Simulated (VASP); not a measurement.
## Vibrations of GaP at several levels of theory

How much do the zone-centre frequencies of GaP depend on the functional? The starting structure is a computed structure from the Materials Project.

Calculated with VASP 6.6.1; Kohn-Sham DFT with plane waves and PAW; LDA, PBEsol, PBE, PBEsol + D3(BJ), r2SCAN and r2SCAN + rVV10.

## (1) The structure

Symmetry: P6_3mc, No. 186, hexagonal system. Conventional cell: a = 3.842 Å, b = 3.842 Å, c = 6.333 Å, α = 90.00°, β = 90.00°, γ = 120.00°. Nearest to Ga lie 4 P at 2.36 to 2.37 Å. P has 4 Ga at 2.36 to 2.37 Å nearest. Farther neighbours are not listed.

## (2) Modes with LDA

LDA, the lowest rung, knows the local density alone. The cell comes from a relaxation at this level, not shown (78.33 Å³).

Input file INCAR:

```
SYSTEM = GaP
PREC = Accurate
ENCUT = 450
EDIFF = 1E-08
NELM = 100
ISMEAR = 0
SIGMA = 0.03
LREAL = .FALSE.
ALGO = Normal
GGA = CA
NBANDS = 24
LORBIT = 11
LWAVE = .FALSE.
LCHARG = .FALSE.
KPAR = 8
IBRION = 8
LEPSILON = .TRUE.
LPEAD = .TRUE.
ISIF = 2
```

Input file POSCAR:

```
GaP
1.0
    3.7990788790      0.0000000000      0.0000000000
   -1.8995394395      3.2900988203      0.0000000000
    0.0000000000      0.0000000000      6.2664566905
Ga P
2 2
Direct
    0.3333333333      0.6666666667      0.0001122826
    0.6666666667      0.3333333333      0.5001122826
    0.3333333333      0.6666666667      0.3738877174
    0.6666666667      0.3333333333      0.8738877174
```

Input file KPOINTS:

```
Automatic mesh
0
Gamma
10 10 6
0 0 0
```

The projector-augmented-wave data sets are Ga_d and P (LDA family, release 64).

Command:

```console
mpirun -np 8 vasp_std
```

What it wrote:

```text
[banner, memory and clock lines left out]
running    8 mpi-ranks, on    1 nodes
 distrk:  each k-point on    1 cores,    8 groups
 distr:  one band on    1 cores,    1 groups

 POSCAR found type information on POSCAR GaP
 POSCAR found :  2 types and       4 ions
|                                                                             |
|           W    W    AA    RRRRR   N    N  II  N    N   GGGG   !!!           |
|           W    W   A  A   R    R  NN   N  II  NN   N  G    G  !!!           |
|           W    W  A    A  R    R  N N  N  II  N N  N  G       !!!           |
|           W WW W  AAAAAA  RRRRR   N  N N  II  N  N N  G  GGG   !            |
|           WW  WW  A    A  R   R   N   NN  II  N   NN  G    G                |
|           W    W  A    A  R    R  N    N  II  N    N   GGGG   !!!           |
|                                                                             |
|     For optimal performance we recommend to set                             |
|       NCORE = 2 up to number-of-cores-per-socket                            |
|     NCORE specifies how many cores store one orbital (NPAR=cpu/NCORE).      |
|     This setting can greatly improve the performance of VASP for DFT.       |
|     The default, NCORE=1 might be grossly inefficient on modern             |
|     multi-core architectures or massively parallel machines. Do your        |
|     Unfortunately you need to use the default for GW and RPA                |
|     calculations (for HF NCORE is supported but not extensively tested      |
|     yet).                                                                   |
|                                                                             |

 LDA part: xc-table for (Slater(with rela. corr.)+CA(PZ))
 , standard interpolation
 POSCAR, INCAR and KPOINTS ok, starting setup
 FFT: planning ... GRIDC
 FFT: planning ... GRID_SOFT
 FFT: planning ... GRID
 WAVECAR not read
 entering main loop
       N       E                     dE             d eps       ncg     rms          rms(c)
DAV:   1     0.228823624912E+03    0.22882E+03   -0.16308E+04  2712   0.207E+03
DAV:   2     0.374467159200E+01   -0.22508E+03   -0.21829E+03  2952   0.448E+02
DAV:   3    -0.208220486877E+02   -0.24567E+02   -0.24410E+02  3336   0.119E+02
DAV:   4    -0.215262015398E+02   -0.70415E+00   -0.70354E+00  3320   0.222E+01
DAV:   5    -0.215438010541E+02   -0.17600E-01   -0.17589E-01  3616   0.306E+00    0.638E+00
DAV:   6    -0.209767828299E+02    0.56702E+00   -0.98913E-01  3856   0.142E+01    0.388E+00
DAV:   7    -0.208780947425E+02    0.98688E-01   -0.42450E-01  3240   0.352E+00    0.141E+00
DAV:   8    -0.208711358739E+02    0.69589E-02   -0.69468E-02  3512   0.339E+00    0.240E-01
DAV:   9    -0.208705107509E+02    0.62512E-03   -0.93184E-03  3480   0.180E+00    0.776E-02
DAV:  10    -0.208704520153E+02    0.58736E-04   -0.10553E-03  3696   0.400E-01    0.318E-02
DAV:  11    -0.208704828587E+02   -0.30843E-04   -0.17778E-04  4248   0.130E-01    0.279E-02
DAV:  12    -0.208704764511E+02    0.64076E-05   -0.25244E-05  3240   0.517E-02    0.225E-02
DAV:  13    -0.208704765485E+02   -0.97416E-07   -0.11230E-06  3992   0.715E-03    0.224E-02
DAV:  14    -0.208704737319E+02    0.28166E-05   -0.74287E-06  3400   0.205E-02    0.102E-02
DAV:  15    -0.208704734590E+02    0.27286E-06   -0.32897E-06  4024   0.224E-02    0.114E-02
DAV:  16    -0.208704733800E+02    0.79017E-07   -0.46425E-07  3160   0.602E-03    0.742E-03
DAV:  17    -0.208704733390E+02    0.40998E-07   -0.27682E-07  3072   0.253E-03    0.140E-03
DAV:  18    -0.208704733390E+02   -0.29104E-10   -0.10829E-08  2216   0.659E-04
   1 F= -.20870473E+02 E0= -.20870473E+02  d E =-.554449E-20
 Linear response reoptimize wavefunctions to high precision
DAV:   1    -0.208704733393E+02   -0.27285E-09   -0.97658E-09  2912   0.802E-04
DAV:   2    -0.208704733394E+02   -0.80036E-10   -0.71548E-10  1616   0.192E-04
 Linear response to external field (no local field effect), progress :
  Direction:   1
       N       E                     dE             d eps       ncg     rms          rms(c)
RMM:   1    -0.189711062247E+00   -0.18971E+00    0.80133E+00  2279   0.102E+01
RMM:   2    -0.163836566392E+01   -0.14487E+01   -0.41117E-01  3352   0.238E+00
RMM:   3    -0.166433319492E+01   -0.25968E-01   -0.11882E-01  3600   0.760E-01
RMM:   4    -0.166611231830E+01   -0.17791E-02   -0.33204E-03  3522   0.211E-01
RMM:   5    -0.166617762307E+01   -0.65305E-04   -0.34992E-04  3557   0.644E-02
RMM:   6    -0.166618873507E+01   -0.11112E-04   -0.43887E-05  3645   0.219E-02
RMM:   7    -0.166619046748E+01   -0.17324E-05   -0.40489E-06  3590   0.717E-03
RMM:   8    -0.166619048422E+01   -0.16740E-07   -0.30069E-07  3582   0.262E-03
RMM:   9    -0.166619051465E+01   -0.30430E-07   -0.13603E-07  3325   0.960E-04
RMM:  10    -0.166619051069E+01    0.39610E-08   -0.23656E-08  3092   0.377E-04
 change of polarisation eV/A/(eV/A) component  1 :     3.332    -1.864    -0.631
 dielectric tensor                  component  1 :     8.699    -4.306    -1.457
 Linear response to external field (no local field effect), progress :
  Direction:   2
       N       E                     dE             d eps       ncg     rms          rms(c)
RMM:   1    -0.214192851085E+00   -0.21419E+00    0.13028E+01  2280   0.116E+01
[...]
RMM:  13    -0.165754034777E+00    0.23837E-06   -0.19298E-06 30365   0.105E-04    0.849E-07
RMM:  14    -0.165753927947E+00    0.10683E-06   -0.96076E-07 30254   0.592E-05    0.174E-06
RMM:  15    -0.165753802570E+00    0.12538E-06   -0.46780E-07 28266   0.350E-05    0.281E-07
RMM:  16    -0.165753838315E+00   -0.35746E-07   -0.39286E-07 22834   0.224E-05    0.660E-07
RMM:  17    -0.165753776431E+00    0.61885E-07   -0.12397E-07 20848   0.157E-05    0.308E-07
RMM:  18    -0.165753879184E+00   -0.10275E-06   -0.77900E-08 19343   0.121E-05    0.123E-07
RMM:  19    -0.165753860964E+00    0.18220E-07   -0.36590E-08 18016   0.101E-05    0.158E-07
RMM:  20    -0.165753859044E+00    0.19204E-08   -0.79153E-09 16997   0.902E-06    0.305E-08
 first order change of Fermi-energy  -0.15022E-04
 force on displaced ion       1 direction 1 : -10.243   0.000  -0.000
 Born effective charge ion    1 direction 1 :   1.942   0.000   0.000
 Linear response progress:
  Degree of freedom:   2/  4
       N       E                     dE             d eps       ncg     rms          rms(c)
RMM:   1    -0.175976273696E+00   -0.17598E+00    0.13377E-01  4552   0.775E+00
RMM:   2    -0.173838559703E+00    0.21377E-02   -0.37435E-02  6279   0.130E+00    0.828E-02
RMM:   3    -0.173697582301E+00    0.14098E-03   -0.52464E-03  6826   0.403E-01    0.591E-02
RMM:   4    -0.173573433016E+00    0.12415E-03   -0.96754E-04  6939   0.136E-01    0.199E-02
RMM:   5    -0.173500249496E+00    0.73184E-04   -0.11952E-04  7240   0.468E-02    0.659E-03
RMM:   6    -0.173486928222E+00    0.13321E-04   -0.59494E-05  6583   0.205E-02    0.177E-03
RMM:   7    -0.173484778050E+00    0.21502E-05   -0.21647E-05  6913   0.920E-03    0.107E-03
RMM:   8    -0.173488649578E+00   -0.38715E-05   -0.30513E-05  7006   0.394E-03    0.199E-04
RMM:   9    -0.173485420573E+00    0.32290E-05    0.35410E-06  7059   0.168E-03    0.106E-04
RMM:  10    -0.173486034668E+00   -0.61409E-06   -0.26473E-06  7123   0.753E-04    0.444E-05
RMM:  11    -0.173485802199E+00    0.23247E-06   -0.40580E-07  6926   0.337E-04    0.251E-05
RMM:  12    -0.173485734540E+00    0.67659E-07   -0.57369E-07  6701   0.170E-04    0.905E-06
RMM:  13    -0.173485717153E+00    0.17387E-07   -0.26773E-07  7349   0.836E-05    0.589E-06
RMM:  14    -0.173485698605E+00    0.18548E-07   -0.28454E-07  6808   0.427E-05    0.125E-06
RMM:  15    -0.173485719699E+00   -0.21094E-07   -0.27293E-08  7145   0.242E-05    0.803E-07
RMM:  16    -0.173485679374E+00    0.40325E-07   -0.13244E-07  6051   0.157E-05    0.156E-07
RMM:  17    -0.173485685055E+00   -0.56814E-08    0.27824E-08  5237   0.111E-05    0.103E-07
 first order change of Fermi-energy  -0.44085E+00
 force on displaced ion       1 direction 3 :   0.000  -0.000 -12.322
 Born effective charge ion    1 direction 3 :   0.000   0.000   2.112
 Linear response progress:
  Degree of freedom:   3/  4
       N       E                     dE             d eps       ncg     rms          rms(c)
RMM:   1    -0.522214021706E-01   -0.52221E-01    0.57513E-04 32518   0.154E+00
RMM:   2    -0.477868325555E-01    0.44346E-02   -0.73809E-03 25693   0.511E-01    0.121E-01
RMM:   3    -0.479230907623E-01   -0.13626E-03   -0.53129E-04 28732   0.156E-01    0.580E-02
RMM:   4    -0.481730252878E-01   -0.24993E-03   -0.12655E-04 27678   0.643E-02    0.135E-02
RMM:   5    -0.482138792485E-01   -0.40854E-04   -0.17847E-05 29555   0.247E-02    0.717E-03
RMM:   6    -0.481888827628E-01    0.24996E-04   -0.55748E-06 28377   0.910E-03    0.364E-03
RMM:   7    -0.481910946164E-01   -0.22119E-05   -0.38567E-08 29702   0.308E-03    0.300E-03
RMM:   8    -0.481905375970E-01    0.55702E-06    0.51865E-09 28449   0.145E-03    0.606E-04
RMM:   9    -0.481894389620E-01    0.10986E-05    0.19169E-07 28906   0.485E-04    0.551E-05
RMM:  10    -0.481889569378E-01    0.48202E-06   -0.45662E-08 29073   0.182E-04    0.385E-05
RMM:  11    -0.481891177978E-01   -0.16086E-06   -0.50778E-08 29497   0.698E-05    0.185E-05
RMM:  12    -0.481890974189E-01    0.20379E-07   -0.30239E-08 28695   0.320E-05    0.300E-06
RMM:  13    -0.481891090312E-01   -0.11612E-07   -0.14713E-08 29863   0.163E-05    0.232E-06
RMM:  14    -0.481891889925E-01   -0.79961E-07   -0.24709E-08 25240   0.955E-06    0.599E-07
RMM:  15    -0.481891835376E-01    0.54549E-08   -0.15075E-08 16470   0.715E-06    0.533E-07
 first order change of Fermi-energy  -0.13546E-04
 force on displaced ion       3 direction 1 : -10.664  -0.000   0.000
 Born effective charge ion    3 direction 1 :  -1.941  -0.001  -0.000
 Linear response progress:
  Degree of freedom:   4/  4
       N       E                     dE             d eps       ncg     rms          rms(c)
RMM:   1    -0.693867059454E-01   -0.69387E-01   -0.18142E-02  9354   0.174E+00
RMM:   2    -0.601531425701E-01    0.92336E-02   -0.13264E-02  5919   0.868E-01    0.115E-01
RMM:   3    -0.599701359917E-01    0.18301E-03   -0.16586E-03  6026   0.369E-01    0.570E-02
RMM:   4    -0.600825047632E-01   -0.11237E-03   -0.79991E-04  6781   0.125E-01    0.192E-02
RMM:   5    -0.600859248561E-01   -0.34201E-05   -0.84952E-05  6772   0.466E-02    0.891E-03
RMM:   6    -0.601103286811E-01   -0.24404E-04   -0.22221E-04  6836   0.196E-02    0.457E-03
RMM:   7    -0.600995655776E-01    0.10763E-04   -0.99779E-05  6619   0.116E-02    0.900E-04
RMM:   8    -0.600992244400E-01    0.34114E-06   -0.85999E-05  6360   0.520E-03    0.431E-04
RMM:   9    -0.600961996135E-01    0.30248E-05   -0.48684E-05  6609   0.262E-03    0.960E-05
RMM:  10    -0.600936176914E-01    0.25819E-05   -0.23662E-05  6863   0.106E-03    0.849E-05
RMM:  11    -0.600919168109E-01    0.17009E-05   -0.81799E-06  7064   0.364E-04    0.405E-05
RMM:  12    -0.600915350034E-01    0.38181E-06   -0.45070E-06  6975   0.146E-04    0.138E-05
RMM:  13    -0.600913123844E-01    0.22262E-06   -0.19826E-06  6847   0.632E-05    0.409E-06
RMM:  14    -0.600912107234E-01    0.10166E-06   -0.81730E-07  6925   0.278E-05    0.954E-07
RMM:  15    -0.600912697975E-01   -0.59074E-07   -0.39948E-07  6364   0.146E-05    0.113E-06
RMM:  16    -0.600912106259E-01    0.59172E-07   -0.14659E-07  5666   0.920E-06    0.230E-07
RMM:  17    -0.600911343203E-01    0.76306E-07   -0.72702E-08  4430   0.699E-06    0.812E-08
 first order change of Fermi-energy   0.44186E+00
 force on displaced ion       3 direction 3 :   0.000   0.000 -13.096
 Born effective charge ion    3 direction 3 :   0.000  -0.000  -2.112
 Born effective charges drift removed
 Linear response finished
```

Wall time 3.5 min (8 MPI ranks of Intel Xeon 6975P-C (Granite Rapids), shared host); peak memory 8.7 GiB.

Lines that name or quote the potential files are left out of all logs, and their timing lines are given in words.

[end of part 1 of 3]

[Lines on the potential files, build, host, timing and source positions are cut from VASP's logs without a mark.]

[Logs are printed without paths, hosts, clocks, repeated set-up lines and the standing remarks that a program may print on its own settings, such as how far it seeks lower states.]

[Hosts, paths, dates, database ids (printed as entryN), source tags and the programs' standing remarks are cut or masked in the printed files.]
